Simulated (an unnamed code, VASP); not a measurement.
# LaSi3Rh: VASP beside the unnamed code

Aim: how closely do two programs agree when they are given the same cell, functional and k mesh? The structure shown comes from an earlier run, which isn't shown and may have moved the atoms alone.

Calculated with the unnamed code; plane waves, with VASP 6.6.1 beside it; LDA.

### Step 1. Starting point

It takes space group I4mm (No. 107, tetragonal). Conventional cell: a = 4.215 Å, b = 4.215 Å, c = 9.757 Å, α = 90.00°, β = 90.00°, γ = 90.00°. Nearest to La lie 12 Si at 3.10 to 3.31 Å and 5 Rh at 3.34 to 3.37 Å. Nearest to Si lie 1 Rh at 2.35 Å and 4 Si at 2.57 Å and 4 La at 3.10 Å. Nearest to Si lie 2 Rh at 2.35 Å and 6 Si at 2.57 to 2.98 Å and 4 La at 3.14 to 3.31 Å. Nearest to Rh lie 5 Si at 2.35 Å and 5 La at 3.34 to 3.37 Å. Farther neighbours are not listed.

### Step 2. The unnamed code: elastic constants, LDA

The unnamed code runs on its PAW soft_1 files.

Elastic constants are differences of stresses under small strains, so they test the stress and the mesh.

File input.yaml:

```yaml
crystal:
  lattice:
    - [-2.107574651, 2.107574651, 4.8786052316]
    - [2.107574651, -2.107574651, 4.8786052316]
    - [2.107574651, 2.107574651, -4.8786052316]
  atoms:
    - { symbol: La, position: [0.999692362, 0.999692362, 0.0] }
    - { symbol: Si, position: [0.413094749, 0.413094749, 0.0] }
    - { symbol: Si, position: [0.261482102, 0.761482102, 0.5] }
    - { symbol: Si, position: [0.761482102, 0.261482102, 0.5] }
    - { symbol: Rh, position: [0.654247675, 0.654247675, 0.0] }
kpoints:
  mp_grid: { grid: [6, 6, 6] }
hamiltonian:
  xc: lda
  pseudopotentials: { kind: paw, paw: { folder: soft_1 }, xc_functional: pbe }
scf:
  occupations: { method: gaussian, width: 0.1 }
output:
  forces: true
  stress: true
  eigenvalues: true
basis:
  ecutwfc: 260.0
elastic:
  mode: relaxed_ion
  amplitude: 0.01
  stencil: two_point
```

Launch:

```bash
$ dft run input.yaml --threads 4 --pin off --max-ram 8192MiB --backend cpu --events-out ev --progress --plain --runs-dir out
```

Numbers of over 12 decimals in the logs are rounded to 6 here.

What it wrote:

```text
Warning: basis.ecutwfc = 260 eV is below the records' recommended 420 eV, and the density's cutoff is lower with it unless basis.ecutrho_ratio is high enough to keep the records' density cutoff: compare with a run at a higher cutoff
Engine: dft, x86_64-unknown-linux-gnu
Pseudopotentials: kind: paw
Pseudopotential: La, paw, valence charge 11, recommended cutoff 420 eV (normal), soft_1/La.paw
Pseudopotential: Si, paw, valence charge 4, recommended cutoff 420 eV (normal), soft_1/Si.paw
Pseudopotential: Rh, paw, valence charge 17, recommended cutoff 420 eV (normal), soft_1/Rh.paw
Functional definition: SPW92
  exchange = slater_x
  correlation = pw_c
Crystal: 5 atoms, lattice volume = 86.681 Å³
Basis set: ecut = 260 eV, 841 PW (Γ)
Bands: 25, of which v1, the nominal top of the filled ones, is band 20 counted from 1 (19 counted from 0)
Symmetry: 8 space group operations
Space group: I4mm (ITA 107), of the structure as read, at distance tolerance 4.4e-5 Å
k-points: 30 of 216 (time reversal used)
Non-local potential: La, projectors of the file, l = 0: 3, l = 1: 2, l = 2: 2, l = 3: 3
Non-local potential: Si, projectors of the file, l = 0: 2, l = 1: 2, l = 2: 1
Non-local potential: Rh, projectors of the file, l = 0: 3, l = 1: 2, l = 2: 2, l = 3: 1
PAW form: soft (Blöchl's): semilocal exchange-correlation on the pseudo side does not see the compensation charge
PAW frozen core: La, regenerated for the run's functional, and the local potential with it (the file was generated under x = pbe(κ = 0.804, μ = 0.219515), c = pbe(β = 0.066725))
PAW frozen core: Si, regenerated for the run's functional, and the local potential with it (the file was generated under x = pbe(κ = 0.804, μ = 0.219515), c = pbe(β = 0.066725))
PAW frozen core: Rh, regenerated for the run's functional, and the local potential with it (the file was generated under x = pbe(κ = 0.804, μ = 0.219515), c = pbe(β = 0.066725))
PAW one-centre angular grid: La, 590 points (default); XC on 64 Gauss nodes
PAW one-centre angular grid: Si, 110 points (default); XC on 64 Gauss nodes
PAW one-centre angular grid: Rh, 590 points (default); XC on 64 Gauss nodes
Initial density: superposition of atomic densities (chi_scale 0.1, normalization cell, long waves kept (reshape's long-wave potential 0.00 eV rms))
Initial wavefunctions: pseudopotential atomic-orbital guess
Functional: x = slater, c = lda
SCF iter   1: F=—  HF=-14192.372130 eV  |F-HF|=—  |Δ(HF+E_count)|=         —  Δρ=2.19e-1  dr2=8.27e1  ethr=3.10e-3  ⟨swp⟩=5.8  Hψ=3207  notcnv=0
preconditioner: auto → Kerker (q_TF=auto, 2.398 Å⁻¹)  [metal: Δε(μ)=0.024 eV  Ē_g=7.229 eV  σ=0.100 eV  W_gap=0.13  n_scr=14 (ndim 8)  ℏωp=21.8 eV  f_vac=0.000  D(μ)=5.80/eV (n_scr^D=68)]
SCF iter   2: F=—  HF=-14184.977280 eV  |F-HF|=—  |Δ(HF+E_count)|=    7.39e0  Δρ=5.12e-2  dr2=4.96e0  ethr=3.10e-3  ⟨swp⟩=3.8  Hψ=2179  notcnv=0
SCF iter   3: F=—  HF=-14184.468943 eV  |F-HF|=—  |Δ(HF+E_count)|=   5.08e-1  Δρ=1.98e-2  dr2=7.17e-1  ethr=3.10e-3  ⟨swp⟩=4.8  Hψ=1767  notcnv=0  defer=9
SCF iter   4: F=—  HF=-14184.346540 eV  |F-HF|=—  |Δ(HF+E_count)|=   1.22e-1  Δρ=6.21e-3  dr2=6.56e-2  ethr=1.79e-3  ⟨swp⟩=5.4  Hψ=1659  notcnv=0  defer=10
SCF iter   5: F=—  HF=-14184.329146 eV  |F-HF|=—  |Δ(HF+E_count)|=   1.74e-2  Δρ=2.04e-3  dr2=4.77e-3  ethr=1.64e-4  ⟨swp⟩=4.7  Hψ=1644  notcnv=0  defer=17
SCF iter   6: F=—  HF=-14184.327850 eV  |F-HF|=—  |Δ(HF+E_count)|=   1.30e-3  Δρ=2.24e-4  dr2=6.30e-5  ethr=1.19e-5  ⟨swp⟩=2.3  Hψ=1415  notcnv=0  defer=18
SCF iter   7: F=—  HF=-14184.327842 eV  |F-HF|=—  |Δ(HF+E_count)|=   7.45e-6  Δρ=9.14e-5  dr2=9.08e-6  ethr=1.58e-7  ⟨swp⟩=2.0  Hψ=1277  notcnv=0  defer=18
SCF iter   8: F=—  HF=-14184.327834 eV  |F-HF|=—  |Δ(HF+E_count)|=   7.91e-6  Δρ=2.51e-5  dr2=7.04e-7  ethr=2.27e-8  ⟨swp⟩=2.5  Hψ=1214  notcnv=0  defer=18
SCF iter   9: F=—  HF=-14184.327836 eV  |F-HF|=—  |Δ(HF+E_count)|=   1.55e-6  Δρ=6.48e-6  dr2=5.19e-8  ethr=1.76e-9  ⟨swp⟩=2.0  Hψ=1244  notcnv=0  defer=18
SCF iter  10: F=—  HF=-14184.327836 eV  |F-HF|=—  |Δ(HF+E_count)|=   1.82e-8  Δρ=1.66e-6  dr2=2.72e-9  ethr=1.30e-10  ⟨swp⟩=2.0  Hψ=1237  notcnv=0  defer=18
[...]
SCF 1 converged in 13 iterations: F = -14184.327836 eV  dr2 = 9.62e-14
[...]
SCF 47 converged in 11 iterations: F = -14184.327238 eV  dr2 = 1.77e-14
relax step   1: F+E_penalty+E_count = -14184.32723842 eV  Δ(F+E_penalty+E_count) = +0.000e0 eV  max|allowed force component| = 3.253e-3 eV/Å  Δτ_max = 0.0000 Å  (11 SCF iters, accepted)
[...]
SCF iter   2: F=—  HF=-14184.327240 eV  |F-HF|=—  |Δ(HF+E_count)|=   4.25e-7  Δρ=1.95e-5  dr2=8.42e-7  ethr=5.82e-9  ⟨swp⟩=1.3  Hψ=1224  notcnv=0  defer=1
SCF iter   3: F=—  HF=-14184.327240 eV  |F-HF|=—  |Δ(HF+E_count)|=   1.96e-7  Δρ=1.54e-5  dr2=4.01e-7  ethr=2.11e-9  ⟨swp⟩=2.1  Hψ=1626  notcnv=0  defer=1
SCF iter   4: F=—  HF=-14184.327240 eV  |F-HF|=—  |Δ(HF+E_count)|=   6.64e-8  Δρ=2.96e-6  dr2=9.08e-9  ethr=1.00e-9  ⟨swp⟩=2.0  Hψ=1501  notcnv=0  defer=1
SCF iter   5: F=—  HF=-14184.327240 eV  |F-HF|=—  |Δ(HF+E_count)|=   1.89e-9  Δρ=7.87e-7  dr2=6.94e-10  ethr=2.27e-11  ⟨swp⟩=2.2  Hψ=1812  notcnv=0  defer=1
[...]
iter 1 solved again at ethr=1.00e-12 eV; its pass at ethr=3.10e-3 eV (dr2=1.04e-13 eV) is discarded
SCF iter   1: F=—  HF=-14184.327240 eV  |F-HF|=—  |Δ(HF+E_count)|=         —  Δρ=6.78e-9  dr2=5.45e-14  ethr=1.00e-12  ⟨swp⟩=3.2  Hψ=7048  notcnv=0
SCF iter   2: F=-14184.327240 eV  HF=-14184.327240 eV  |F-HF|=1.82e-12  |Δ(HF+E_count)|=  1.82e-12  Δρ=3.97e-9  dr2=2.09e-14  ethr=1.00e-12  ⟨swp⟩=5.0  Hψ=4389  notcnv=0
SCF 49 converged in 2 iterations: F = -14184.327240 eV  dr2 = 2.09e-14
SCF converged after 8 iterations
Free energy (F): -14184.327837 eV
Harris-Foulkes:  -14184.327837 eV  (|F-HF|=3.64e-12)
Internal energy: -14184.316742 eV  (E = F + TS)
E sigma→0 (E₀):  -14184.322289 eV
Entropy (-TS):   -0.011095 eV (-2.219 meV/atom)
Fermi energy:    13.342307 eV
--- Per-component energies (eV) ---
  E_band       = -174.133567
  E_kinetic    = 862.021078
  E_local      = -2915.576983  (includes V_loc(G=0)·N_el)
  E_nonlocal   = 458.585242
  E_hartree    = 1173.586156
  E_xc         = -518.218577
  E_vxc        = -551.865941  (∫ρ·V_xc dr)
  E_paw        = -10177.627152  (= ΣΔE_a)
  E_vpaw       = -374.479814  (= ΣTr[D̂ρ^β])
  E_aug_tail   = 0.010541  (compensation charges beyond the density's cutoff)
  E_ewald      = -3068.294347
  E_core_change = 1.197300  (= ΣΔE_core)
  E_smearing   = -0.011095  (= −TS)
  E_closure    = 0.000000  (closes the sum)
  Σ components = -14184.327837   (vs F -14184.327837, Δ=0.00e0)
--- Forces (eV/Å), atoms counted from 1 ---
  atom   1  La     0.00000000    -0.00000000     0.00000243
  atom   2  Si    -0.00000000     0.00000000     0.00002305
  atom   3  Si    -0.00000000    -0.00000000    -0.00000421
  atom   4  Si     0.00000000     0.00000000    -0.00000421
  atom   5  Rh     0.00000000     0.00000000    -0.00000099
  max |Σ_I F_I| component: 1.61e-5 eV/Å
--- Stress (GPa, compression-positive) ---
       -0.012511      -0.000000      -0.000000
       -0.000000      -0.012511      -0.000000
       -0.000000      -0.000000       0.009365
  P = ⅓ Tr σ = -0.0052 GPa (-0.052 kbar)
--- Band table (eV; the first three rows and the last of 30) ---
  k-point 0: bands = [... 16 lower, 10.5909, 11.4788, 11.4788, 13.5808, 13.5808, 14.5911, 14.7263, 15.4805, ... 1 higher]
  k-point 1: bands = [... 16 lower, 10.6522, 11.4787, 11.8604, 12.2796, 13.1534, 14.8166, 15.3871, 15.5188, ... 1 higher]
  k-point 2: bands = [... 16 lower, 10.8401, 11.3502, 11.4566, 11.6805, 15.0258, 15.1163, 15.4224, 15.5628, ... 1 higher]
  k-point 29: bands = [... 16 lower, 10.8091, 10.9781, 13.0934, 14.0291, 14.0291, 14.7837, 14.7848, 15.3469, ... 1 higher]
--- Elastic constants: 4 strain directions × 2 members + reference (group order 8) ---
  dense FFT box of the reference and of every strained cell: 32×32×32
  strains applied: 11, 33, 23, 12; error gains: componentwise 1.00 (the most a stress slope's error grows in a printed constant), spectral 1.41 (1 for all six strains in a standard setting)
  reference relaxed by the batch: 5 steps; max|allowed force component| 3.86e-3 eV/Å at the deck's positions, 1.98e-5 at the last accepted step, 1.98e-5 by the solve of record
  largest displacement 3.0e-4 Å; the constants are those of the deck's cell at these positions:
  atoms:
    - { symbol: La, position: [0.999662, 0.999662, 0] }
    - { symbol: Si, position: [0.413099, 0.413099, 0] }
    - { symbol: Si, position: [0.261482, 0.761482, 0.5] }
    - { symbol: Si, position: [0.761482, 0.261482, 0.5] }
    - { symbol: Rh, position: [0.654273, 0.654273, 0] }
  C = ∂σ_k/∂η_j (tension-positive GPa; Voigt order 11 22 33 23 13 12):
       201.768     90.381     85.965      0.000      0.000      0.000
        90.381    201.768     85.965      0.000      0.000      0.000
        85.084     85.084    220.377     -0.000      0.000      0.000
         0.000      0.000      0.000     76.002      0.000      0.000
         0.000      0.000      0.000      0.000     76.002     -0.000
        -0.000      0.000      0.000     -0.000      0.000     76.784
  reference stress σ⁰ (GPa):      0.013      0.013     -0.009      0.000      0.000      0.000
  C* (energy form; C + prestress term) asymmetry max|C*_kj − C*_jk| = 9.024e-1 GPa — a small one proves nothing (zero by symmetry where the batch's group is 432, −43m or m−3m); a large one is finite-difference/SCF noise where every solve meets its electron count
  moduli (Voigt/Reuss/Hill, GPa): K = 127.42/127.31/127.37   G = 69.92/68.81/69.37   E = 176.13   ν = 0.270
  mechanically stable: yes (min eigenvalue of sym C = 76.00 GPa)
  strain η (Voigt 11):  stress-route row diagonal C_11 = 201.77 GPa, energy-path curvature d²(F+E_count+ΔE)/dδ²/Ω₀ = 189.55 GPa
         δ    σ_11 (GPa)             F (eV)   n_scf  n_hpsi   n_pw
    -1.000e-2      -2.0488      -14184.3237279       2   12176    833   relax 4 steps, max|allowed force component| 1.99e-6 eV/Å
     1.000e-2       1.9866      -14184.3290429       2   12249    849   relax 5 steps, max|allowed force component| 1.02e-6 eV/Å
  strain η (Voigt 33):  stress-route row diagonal C_33 = 220.38 GPa, energy-path curvature d²(F+E_count+ΔE)/dδ²/Ω₀ = 196.00 GPa
         δ    σ_33 (GPa)             F (eV)   n_scf  n_hpsi   n_pw
    -1.000e-2      -2.2173      -14184.3242980       2    7909    833   relax 4 steps, max|allowed force component| 1.65e-6 eV/Å
     1.000e-2       2.1903      -14184.3311892       2    7924    849   relax 5 steps, max|allowed force component| 9.44e-7 eV/Å
  strain η (Voigt 23):  stress-route row diagonal C_44 = 76.00 GPa, energy-path curvature d²(F+E_count+ΔE)/dδ²/Ω₀ = 68.70 GPa
         δ    σ_23 (GPa)             F (eV)   n_scf  n_hpsi   n_pw
    -1.000e-2      -0.7600      -14184.3284099       2   18001    839   relax 7 steps, max|allowed force component| 3.28e-6 eV/Å
     1.000e-2       0.7600      -14184.3284099       2   17995    839   relax 5 steps, max|allowed force component| 1.78e-5 eV/Å
  strain η (Voigt 12):  stress-route row diagonal C_66 = 76.78 GPa, energy-path curvature d²(F+E_count+ΔE)/dδ²/Ω₀ = 67.05 GPa
         δ    σ_12 (GPa)             F (eV)   n_scf  n_hpsi   n_pw
    -1.000e-2      -0.7678      -14184.3272397       2   12100    838   relax 3 steps, max|allowed force component| 3.19e-6 eV/Å
     1.000e-2       0.7678      -14184.3272397       2   12164    838   relax 2 steps, max|allowed force component| 2.81e-5 eV/Å
```

Run time: 2.6 min. Hardware: 4 threads of Intel Xeon at 2.50GHz (Skylake/Cascade Lake), shared host; peak memory 0.49 GiB.

Reading the cycles: dr2 is the Hartree energy of the density residual (eV), the measure of convergence; HF is the Harris–Foulkes estimate of the energy, which meets the free energy F at convergence.

(Continued in part 2 of 2.)

[Lines on the potential files, build, host, timing and source positions are cut from VASP's logs without a mark.]

[Logs are printed without paths, hosts, clocks, repeated set-up lines and the standing remarks that a program may print on its own settings, such as how far it seeks lower states.]

[Hosts, paths, dates, database ids (printed as entryN), source tags and the programs' standing remarks are cut or masked in the printed files.]

[VASP runs that did not converge can be left out without a line of their own.]
